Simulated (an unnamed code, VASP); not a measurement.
## HgSe in two plane-wave programs

One calculation is typed for both programs; each brings its own data sets. How far apart do they land? The cell is taken from a series of runs on this material, whose earlier steps may have relaxed, scaled, displaced or heated it; both programs get it as it stands.

Program: the unnamed code. Level of theory: plane waves, with VASP 6.6.1 beside it; PBE. Results are calculated unless marked as measured.

## 1. The structure

Symmetry: F-43m, No. 216, cubic system. The conventional cell has a = 6.078 Å, b = 6.078 Å, c = 6.078 Å, α = 90.00°, β = 90.00°, γ = 90.00°. Nearest to Hg lie 4 Se at 2.63 Å. Nearest to Se lie 4 Hg at 2.63 Å. Farther neighbours and most contacts between anions are not listed.

As a file:

```xyz
2
Lattice="0.0000 3.0390 3.0390 3.0390 0.0000 3.0390 3.0390 3.0390 0.0000" Properties=species:S:1:pos:R:3 pbc="T T T"
Hg    0.0000    0.0000    0.0000
Se    1.5195    1.5195    1.5195
```

## 2. VASP: relaxation of cell and atoms, PBE

The relaxed volume is the usual yardstick between codes: in a stiff, nearly cubic crystal its relative difference is about their pressure difference at one cell divided by the bulk modulus.

Lines of VASP's logs that name or quote its potential files are left out.

File INCAR:

```
ALGO     = Normal         # electronic algorithm
EDIFF    = 1E-6           # SCF threshold, eV
EDIFFG   = -0.005         # ionic threshold
ENCUT    = 600            # plane-wave cutoff, eV
GGA      = PE             # functional
IBRION   = 2              # ionic algorithm
ISIF     = 3              # what is computed and relaxed
ISMEAR   = 0              # smearing method
LASPH    = True           # aspherical terms in the spheres
LCHARG   = False          # write CHGCAR
LREAL    = False          # projectors in reciprocal space
LWAVE    = False          # write WAVECAR
NELM     = 80             # most SCF steps
NSW      = 100            # ionic steps
PREC     = Accurate       # precision mode
SIGMA    = 0.1            # smearing width, eV
```

File POSCAR:

```
HgSe
1.0
    0.0000000000      3.0390000000      3.0390000000
    3.0390000000      0.0000000000      3.0390000000
    3.0390000000      3.0390000000      0.0000000000
Hg Se
1 1
Direct
    0.0000000000      0.0000000000      0.0000000000
    0.2500000000      0.2500000000      0.2500000000
```

File KPOINTS:

```
k-points
0
Gamma
  8 8 8
```

Potentials, in the order of the species: Hg and Se (PBE family, release 64).

On the command line:

```
> mpirun -np 1 vasp_std > vasp.out
```

Numbers of over 12 decimals in the logs are rounded to 6 here.

Output:

```text
[banner, memory and clock lines left out]
POSCAR found type information on POSCAR HgSe
 POSCAR found :  2 types and       2 ions
 LDA part: xc-table for (Slater+PW92), standard interpolation
 POSCAR, INCAR and KPOINTS ok, starting setup
 FFT: planning ... GRIDC
 FFT: planning ... GRID_SOFT
 FFT: planning ... GRID
 WAVECAR not read
 entering main loop
N       E                     dE             d eps       ncg     rms          rms(c)
DAV:   1     0.121660924089E+03    0.12166E+03   -0.94197E+03   754   0.139E+03
DAV:   2     0.106287608267E+01   -0.12060E+03   -0.11378E+03   849   0.294E+02
DAV:   3    -0.428590037766E+01   -0.53488E+01   -0.53239E+01   894   0.625E+01
DAV:   4    -0.431757403843E+01   -0.31674E-01   -0.31664E-01   824   0.488E+00
DAV:   5    -0.431774030010E+01   -0.16626E-03   -0.16626E-03   889   0.340E-01    0.807E+00
DAV:   6    -0.402097894369E+01    0.29676E+00   -0.61951E-01  1079   0.123E+01    0.622E+00
DAV:   7    -0.401000485224E+01    0.10974E-01   -0.14013E-01   789   0.315E+00    0.272E+00
DAV:   8    -0.400910270808E+01    0.90214E-03   -0.18110E-02   779   0.199E+00    0.228E-01
DAV:   9    -0.400890681774E+01    0.19589E-03   -0.24044E-03   884   0.802E-01    0.979E-02
DAV:  10    -0.400890201680E+01    0.48009E-05   -0.21767E-04   784   0.228E-01    0.320E-02
DAV:  11    -0.400891868676E+01   -0.16670E-04   -0.61207E-05   774   0.945E-02    0.164E-02
DAV:  12    -0.400891566954E+01    0.30172E-05   -0.17852E-05   859   0.686E-02    0.541E-03
DAV:  13    -0.400891602643E+01   -0.35689E-06   -0.20212E-06   719   0.985E-03
   1 F= -.40089160E+01 E0= -.40087475E+01  d E =-.400892E+01
       N       E                     dE             d eps       ncg     rms          rms(c)
DAV:   1    -0.638884626859E+01   -0.23799E+01   -0.51968E+01   784   0.940E+01    0.171E+01
DAV:   2    -0.441026075213E+01    0.19786E+01   -0.45107E+00   759   0.309E+01    0.596E+00
DAV:   3    -0.414217418048E+01    0.26809E+00   -0.51751E-01   809   0.785E+00    0.579E+00
DAV:   4    -0.408223619912E+01    0.59938E-01   -0.92493E-02   774   0.254E+00    0.164E+00
DAV:   5    -0.407911701228E+01    0.31192E-02   -0.71356E-03   819   0.922E-01    0.254E-01
DAV:   6    -0.407930098370E+01   -0.18397E-03   -0.10186E-03   839   0.296E-01    0.706E-02
DAV:   7    -0.407939199862E+01   -0.91015E-04   -0.83621E-05   859   0.753E-02    0.390E-02
DAV:   8    -0.407940753960E+01   -0.15541E-04   -0.22810E-05   834   0.535E-02    0.638E-03
DAV:   9    -0.407940850395E+01   -0.96435E-06   -0.84543E-07   618   0.838E-03
   2 F= -.40794085E+01 E0= -.40792067E+01  d E =-.704925E-01
       N       E                     dE             d eps       ncg     rms          rms(c)
DAV:   1    -0.426108081050E+01   -0.18167E+00   -0.36139E+00   799   0.234E+01    0.287E+00
DAV:   2    -0.410488289044E+01    0.15620E+00   -0.39236E-01   789   0.970E+00    0.935E-01
DAV:   3    -0.408903459005E+01    0.15848E-01   -0.53473E-02   789   0.230E+00    0.937E-01
DAV:   4    -0.408784086817E+01    0.11937E-02   -0.40173E-03   779   0.681E-01    0.890E-02
DAV:   5    -0.408769992932E+01    0.14094E-03   -0.11410E-03   804   0.502E-01    0.114E-01
DAV:   6    -0.408771234334E+01   -0.12414E-04   -0.14787E-04   854   0.159E-01    0.167E-02
DAV:   7    -0.408771359059E+01   -0.12473E-05   -0.19818E-06   641   0.189E-02    0.125E-02
DAV:   8    -0.408771667784E+01   -0.30872E-05   -0.37894E-06   839   0.146E-02    0.237E-03
DAV:   9    -0.408771669539E+01   -0.17546E-07   -0.49373E-08   442   0.155E-03
   3 F= -.40877167E+01 E0= -.40875247E+01  d E =-.788007E-01
[... lines that VASP prints between these steps are left out, but for these:]
 reached required accuracy - stopping structural energy minimisation
```

From OUTCAR (step 2):

```text
 ion  position               nearest neighbor table
   1  0.000  0.000  0.000-   2 2.63   2 2.63   2 2.63   2 2.63
   2  0.250  0.250  0.250-   1 2.63   1 2.63   1 2.63   1 2.63

----------------------------------------------------------------------------------------

  volume of cell :      56.1335

  direct lattice vectors                    reciprocal lattice vectors
     0.000000000  3.039000000  3.039000000    -0.164527805  0.164527805  0.164527805
     3.039000000  0.000000000  3.039000000     0.164527805 -0.164527805  0.164527805
     3.039000000  3.039000000  0.000000000     0.164527805  0.164527805 -0.164527805

 Following reciprocal coordinates:
            Coordinates               Weight
  0.000000  0.000000  0.000000      1.000000
  0.125000  0.000000  0.000000      8.000000
  0.250000  0.000000  0.000000      8.000000
  0.375000  0.000000  0.000000      8.000000
  0.500000  0.000000  0.000000      4.000000
  0.125000  0.125000  0.000000      6.000000
  0.250000  0.125000  0.000000     24.000000
  0.375000  0.125000  0.000000     24.000000
  0.500000  0.125000  0.000000     24.000000
 -0.375000  0.125000  0.000000     24.000000
 -0.250000  0.125000  0.000000     24.000000
 -0.125000  0.125000  0.000000     12.000000
  0.250000  0.250000  0.000000      6.000000
  0.375000  0.250000  0.000000     24.000000
  0.500000  0.250000  0.000000     24.000000
 -0.375000  0.250000  0.000000     24.000000
 -0.250000  0.250000  0.000000     12.000000
  0.375000  0.375000  0.000000      6.000000
  0.500000  0.375000  0.000000     24.000000
 -0.375000  0.375000  0.000000     12.000000
  0.500000  0.500000  0.000000      3.000000
  0.375000  0.250000  0.125000     24.000000
  0.500000  0.250000  0.125000     48.000000
 -0.375000  0.250000  0.125000     24.000000
 [... further k-points ...]
   k-points           NKPTS =     29   k-points in BZ     NKDIM =     29   number of bands    NBANDS=     13
   number of dos      NEDOS =    301   number of ions     NIONS =      2
   total plane-waves  NPLWV =  46656
[...]
2      -5.5944      2.00000
      3      -5.5875      2.00000
      4      -5.1694      2.00000
      5      -5.1396      2.00000
      6      -5.0273      2.00000
      7      -3.6049      2.00000
      8      -0.5391      2.00000
      9       0.1023      2.00000
     10       2.6669      0.00000
     11       6.7848      0.00000
     12       7.3502      0.00000
     13       7.4082      0.00000

 k-point    11 :      -0.2500    0.1250    0.0000
  band No.  band energies     occupation
      1     -11.6769      2.00000
      2      -5.6364      2.00000
      3      -5.6196      2.00000
      4      -5.4698      2.00000
      5      -5.1678      2.00000
      6      -5.1147      2.00000
      7      -2.6173      2.00000
      8      -0.3179      2.00000
      9       0.4252      2.00000
     10       2.5479      0.00000
     11       6.3006      0.00000
     12       7.0578      0.00000
     13       7.1902      0.00000

 k-point    12 :      -0.1250    0.1250    0.0000
  band No.  band energies     occupation
      1     -11.8119      2.00000
      2      -5.6960      2.00000
      3      -5.6793      2.00000
      4      -5.6533      2.00000
      5      -5.1689      2.00000
      6      -5.1381      2.00000
      7      -1.5969      2.00000
      8       0.2075      2.00000
      9       0.7171      1.99925
     10       2.0725      0.00000
     11       5.9067      0.00000
     12       6.8477      0.00000
     13       7.0812      0.00000

 k-point    13 :       0.2500    0.2500    0.0000
  band No.  band energies     occupation
      1     -11.6970      2.00000
      2      -5.6794      2.00000
      3      -5.5685      2.00000
      4      -5.5685      2.00000
      5      -5.1915      2.00000
      6      -5.1085      2.00000
      7      -2.1473      2.00000
      8      -0.1374      2.00000
      9      -0.1374      2.00000
     10       3.0007      0.00000
     11       4.7316      0.00000
     12       8.0652      0.00000
     13       8.0652      0.00000

 [... further k-points ...]

------------------------ aborting loop because EDIFF is reached ----------------------------------------

  FORCE on cell =-STRESS in cart. coord.  units (eV):
  Direction    XX          YY          ZZ          XY          YZ          ZX
  --------------------------------------------------------------------------------------
  augment    31.87440    31.87440    31.87440    -0.00001    -0.00001    -0.00001
  -------------------------------------------------------------------------------------
  Total        0.0075480      0.0075480      0.0075480      0.0000000      0.0000000      0.0000000
  in kB        0.1963273      0.1963273      0.1963273      0.0000000      0.0000000      0.0000000
  external PRESSURE =       0.1963273 kB  Pullay stress =       0.0000000 kB

 VOLUME and BASIS-vectors are now :
 -----------------------------------------------------------------------------
  energy-cutoff  :      600.00
  volume of cell :       61.60
      direct lattice vectors                 reciprocal lattice vectors
     0.000000000  3.134559981  3.134559981    -0.159512022  0.159512022  0.159512022
     3.134559981  0.000000000  3.134559981     0.159512022 -0.159512022  0.159512022
     3.134559981  3.134559981  0.000000000     0.159512022  0.159512022 -0.159512022

 POSITION                                       TOTAL-FORCE (eV/Angst)
 -----------------------------------------------------------------------------------
      0.00000      0.00000      0.00000        -0.000000     -0.000000     -0.000000
      1.56728      1.56728      1.56728         0.000000      0.000000      0.000000
 -----------------------------------------------------------------------------------
    total drift:                               -0.000000     -0.000000     -0.000000

  FREE ENERGIE OF THE ION-ELECTRON SYSTEM (eV)
  ---------------------------------------------------
  free  energy   TOTEN  =        -4.0877166954 eV

  energy  without entropy=       -4.0873326717  energy(sigma->0) =       -4.08752468

 reached required accuracy - stopping structural energy minimisation

[... 11 further parts left out ...]
```

## 3. The unnamed code: relaxation of cell and atoms, PBE

The unnamed code runs on its PAW soft_1 files.

The same cell, functional, mesh and smearing now go to the unnamed code, which takes its cutoff from its data sets.

File input.yaml:

```yaml
crystal:
  lattice:
    - [0.0, 3.039, 3.039]
    - [3.039, 0.0, 3.039]
    - [3.039, 3.039, 0.0]
  atoms:
    - { symbol: Hg, position: [0.0, 0.0, 0.0] }
    - { symbol: Se, position: [0.25, 0.25, 0.25] }
kpoints:
  mp_grid: { grid: [8, 8, 8] }
hamiltonian:
  xc: pbe
  pseudopotentials: { kind: paw, paw: { folder: soft_1 } }
scf:
  occupations: { method: gaussian, width: 0.1 }
output:
  forces: true
  stress: true
  eigenvalues: true
relax:
  adjacent_minimum: "off"
  f_tol: 0.005
  max_steps: 80
  cell: { stress_tol: 0.05 }
```

On the command line:

```
> dft run input.yaml --threads 4 --pin off --max-ram 12288MiB --backend cpu --events-out ev --progress --plain --runs-dir out
```

Output:

```text
Engine: dft, aarch64-unknown-linux-gnu
Pseudopotentials: kind: paw
Pseudopotential: Hg, paw, valence charge 20, recommended cutoff 420 eV (normal), soft_1/Hg.paw
Pseudopotential: Se, paw, valence charge 16, recommended cutoff 420 eV (normal), soft_1/Se.paw
Functional definition: PBE
  parameter kappa = 0.804
  parameter beta = 0.066725
  exchange = pbe_x(kappa = kappa, mu = beta*pi^2/3)
  correlation = pbe_c(beta = beta)
Crystal: 2 atoms, lattice volume = 56.133 Å³
Basis set: ecut = 420 eV, 1067 PW (Γ), exchange–correlation on 60×60×60 points (8 copies of the dense FFT grid, shifted against one another)
Bands: 22, of which v1, the nominal top of the filled ones, is band 18 counted from 1 (17 counted from 0)
Symmetry: 24 space group operations
Space group: F-43m (ITA 216), of the structure as read, at distance tolerance 3.8e-5 Å
k-points: 29 of 512 (time reversal used)
Non-local potential: Hg, projectors of the file, l = 0: 3, l = 1: 2, l = 2: 2, l = 3: 1
Non-local potential: Se, projectors of the file, l = 0: 2, l = 1: 2, l = 2: 3, l = 3: 1
PAW form: soft (Blöchl's): semilocal exchange-correlation on the pseudo side does not see the compensation charge
PAW one-centre angular grid: Hg, 590 points (default); XC on 64 Gauss nodes
PAW one-centre angular grid: Se, 590 points (default); XC on 64 Gauss nodes
Initial density: superposition of atomic densities (chi_scale 0.1, normalization cell, long waves kept (reshape's long-wave potential 0.00 eV rms))
Initial wavefunctions: pseudopotential atomic-orbital guess
Functional: x = pbe(κ = 0.804, μ = 0.219515), c = pbe(β = 0.066725)
SCF iter   1: F=—  HF=-19285.153365 eV  |F-HF|=—  |Δ(HF+E_count)|=         —  Δρ=3.05e-2  dr2=4.00e-1  ethr=3.10e-3  ⟨swp⟩=5.6  Hψ=2680  notcnv=0
preconditioner: auto → none  [insulator: Δε(μ)=0.580 eV  Ē_g=11.529 eV  σ=0.100 eV  W_gap=0.68  n_scr=14 (ndim 8)  ℏωp=21.0 eV  f_vac=0.177  D(μ)=0.07/eV (n_scr^D=0)  ε∞_Penn≈4.3]
SCF iter   2: F=—  HF=-19285.036183 eV  |F-HF|=—  |Δ(HF+E_count)|=   1.17e-1  Δρ=1.39e-2  dr2=8.40e-2  ethr=1.11e-3  ⟨swp⟩=2.9  Hψ=1294  notcnv=0
SCF iter   3: F=—  HF=-19285.017801 eV  |F-HF|=—  |Δ(HF+E_count)|=   1.84e-2  Δρ=6.53e-3  dr2=1.27e-2  ethr=2.33e-4  ⟨swp⟩=2.5  Hψ=1153  notcnv=0
SCF iter   4: F=—  HF=-19285.015473 eV  |F-HF|=—  |Δ(HF+E_count)|=   2.33e-3  Δρ=1.48e-3  dr2=5.81e-4  ethr=3.54e-5  ⟨swp⟩=2.0  Hψ=1226  notcnv=0
SCF iter   5: F=—  HF=-19285.015534 eV  |F-HF|=—  |Δ(HF+E_count)|=   6.12e-5  Δρ=2.30e-4  dr2=1.15e-5  ethr=1.61e-6  ⟨swp⟩=2.0  Hψ=1043  notcnv=0
SCF iter   6: F=—  HF=-19285.015540 eV  |F-HF|=—  |Δ(HF+E_count)|=   5.49e-6  Δρ=2.11e-5  dr2=1.42e-7  ethr=3.20e-8  ⟨swp⟩=2.0  Hψ=1130  notcnv=0
SCF iter   7: F=-19285.015540 eV  HF=-19285.015540 eV  |F-HF|=2.99e-8  |Δ(HF+E_count)|=   4.06e-8  Δρ=7.24e-6  dr2=2.83e-8  ethr=2.78e-10  ⟨swp⟩=5.6  Hψ=3034  notcnv=0
SCF 1 converged in 7 iterations: F = -19285.015540 eV  dr2 = 2.83e-8
  greatest PAW one-centre occupation: 1.000 electrons in one spin orbital (limit 2), on the Hg atom at site 0 (counted from 0), in its partial waves of l = 0
relax step   1: F+E_penalty+E_count = -19285.01553970 eV  Δ(F+E_penalty+E_count) = +0.000e0 eV  max|allowed force component| = 5.204e-17 eV/Å  Δτ_max = 0.0000 Å  P = +4.710 GPa  Ω = 56.133 Å³  (7 SCF iters, dr2 threshold 1.00e-7 eV, accepted)
[...]
relax step   2: F+E_penalty+E_count = -19285.08003645 eV  Δ(F+E_penalty+E_count) = -6.450e-2 eV  max|allowed force component| = 1.475e-17 eV/Å  Δτ_max = 0.0000 Å  P = -0.921 GPa  Ω = 62.774 Å³  energy of the carried Pulay correction = -1.306e-3 eV  (6 SCF iters, dr2 threshold 2.00e-7 eV, accepted)
[...]
relax step   3: F+E_penalty+E_count = -19285.08434122 eV  Δ(F+E_penalty+E_count) = -4.305e-3 eV  max|allowed force component| = 1.854e-17 eV/Å  Δτ_max = 0.0000 Å  P = -0.162 GPa  Ω = 61.582 Å³  energy of the carried Pulay correction = -1.089e-3 eV  (4 SCF iters, dr2 threshold 2.00e-7 eV, accepted)
[...]
relax step   4: F+E_penalty+E_count = -19285.08450909 eV  Δ(F+E_penalty+E_count) = -1.679e-4 eV  max|allowed force component| = 9.613e-18 eV/Å  Δτ_max = 0.0000 Å  P = +0.007 GPa  Ω = 61.333 Å³  energy of the carried Pulay correction = -1.042e-3 eV  (3 SCF iters, dr2 threshold 6.60e-8 eV, accepted)
[...]
relax step   5: F+E_penalty+E_count = -19285.08541489 eV  Δ(F+E_penalty+E_count) = -9.058e-4 eV  max|allowed force component| = 8.963e-18 eV/Å  Δτ_max = 0.0000 Å  P = -0.003 GPa  Ω = 61.333 Å³  stress off target by 2.98e-3 GPa  SCF on the basis re-selected at this cell (its energy is not comparable with the rows above)  (8 SCF iters)
basis re-selected at this cell: Δ(F+E_penalty+E_count) = -9.058e-4 eV, ΔP = -0.010 GPa vs the last step (what re-selecting the basis moved, of the pressure what is left beyond the Pulay correction that the steps carried, after the strain that the cell walked since its last selection, with what the two solves' SCF thresholds leave and, on support functions, any second-order correction that the steps lacked; it is no m [...]
SCF converged after 8 iterations
Free energy (F): -19285.085415 eV
Harris-Foulkes:  -19285.085415 eV  (|F-HF|=1.09e-11)
Internal energy: -19285.085033 eV  (E = F + TS)
E sigma→0 (E₀):  -19285.085224 eV
Entropy (-TS):   -0.000382 eV (-0.191 meV/atom)
Fermi energy:    7.353820 eV
--- Per-component energies (eV) ---
  E_band       = -914.895544
  E_kinetic    = 684.186987
  E_local      = -6188.122548  (includes V_loc(G=0)·N_el)
  E_nonlocal   = -271.037498
  E_hartree    = 2920.956615
  E_xc         = -294.349439
  E_vxc        = -338.473447  (∫ρ·V_xc dr)
  E_paw        = -12087.303674  (= ΣΔE_a)
  E_vpaw       = -643.362464  (= ΣTr[D̂ρ^β])
  E_aug_tail   = 0.000057  (compensation charges beyond the density's cutoff)
  E_ewald      = -4049.415532
  E_smearing   = -0.000382  (= −TS)
  E_closure    = -0.000000  (closes the sum)
  Σ components = -19285.085415   (vs F -19285.085415, Δ=0.00e0)
--- Forces (eV/Å), atoms counted from 1 ---
  atom   1  Hg     0.00000000     0.00000000    -0.00000000
  atom   2  Se     0.00000000    -0.00000000     0.00000000
  max |Σ_I F_I| component: 1.91e-17 eV/Å
--- Stress (GPa, compression-positive) ---
       -0.002976      -0.000000      -0.000000
        0.000000      -0.002976       0.000000
       -0.000000       0.000000      -0.002976
  P = ⅓ Tr σ = -0.0030 GPa (-0.030 kbar)
--- Band table (eV; the first three rows and the last of 29) ---
  k-point 0: bands = [... 14 lower, 1.2383, 6.2719, 7.3148, 7.3148, 7.3148, 12.9119, 12.9119, 12.9119]
  k-point 1: bands = [... 14 lower, 1.2367, 5.4860, 7.1826, 7.1826, 7.8682, 12.5531, 13.1027, 13.1027]
  k-point 2: bands = [... 14 lower, 1.2413, 4.2521, 6.8849, 6.8849, 8.3340, 12.6580, 13.4494, 13.4494]
  k-point 28: bands = [... 14 lower, 1.7191, 2.5044, 5.0196, 5.2247, 10.6622, 12.5045, 13.3284, 14.8586]
--- Relaxed structure (4 steps of the walk, 4 accepted, 1 SCFs on fresh bases) ---
  F+E_penalty+E_count = -19285.08541489 eV   max|allowed force component| = 8.963e-18 eV/Å   (the final SCF, on the basis selected at the relaxed cell)
  cell:  # Å, volume = 61.3328 Å³
    - [0, 3.130071, 3.130071]
    - [3.130071, 0, 3.130071]
    - [3.130071, 3.130071, 0]
  atoms:
    - { symbol: Hg, position: [0, 0, 0] }
    - { symbol: Se, position: [0.25, 0.25, 0.25] }
```

Run time: 4.6 s. Hardware: 4 threads of Arm Neoverse V2, shared host; peak memory 0.39 GiB.

In the SCF lines HF is the Harris–Foulkes energy and dr2 the Hartree energy of the density residual, in eV; the loop may stop once dr2 is under the threshold and the program's other checks hold. Hψ counts applications of the Hamiltonian.

## 4. Differences

Known differences besides the potentials themselves: the data sets hold 36 valence electrons in the unnamed code (on its PAW soft_1 files) and 18 in VASP; the cutoff is 420 eV in the unnamed code and 600 eV in VASP; the unnamed code adds a Pulay correction to the stress that steers its cell, VASP none. Total energies have different zeros and are not compared.

The two programs side by side:

| quantity | unnamed code | VASP | difference |
| --- | --- | --- | --- |
| volume (Å³) | 61.33 | 61.60 | -0.43 % |
| edge a after relaxation, in the typed setting (Å) | 4.427 | 4.433 | -0.14 % |

## 5. Results

* difference in volume (relaxation of cell and atoms, PBE): -0.43 %

The difference in volume is -0.43 % (relaxation of cell and atoms, PBE), within the 1.2 % picked in this series as the mark of a large difference, as far as the stopping tolerances let one tell. The data sets hold unlike numbers of valence electrons (36 in the unnamed code and 18 in VASP), so part of the differences may come from the potentials. Such differences can come from data sets, numerical settings and the points named under the comparisons, not from the functional's error against experiment.

[Lines on the potential files, build, host, timing and source positions are cut from VASP's logs without a mark.]

[Logs are printed without paths, hosts, clocks, repeated set-up lines and the standing remarks that a program may print on its own settings, such as how far it seeks lower states.]

[Hosts, paths, dates, database ids (printed as entryN), source tags and the programs' standing remarks are cut or masked in the printed files.]

[VASP runs that did not converge can be left out without a line of their own.]
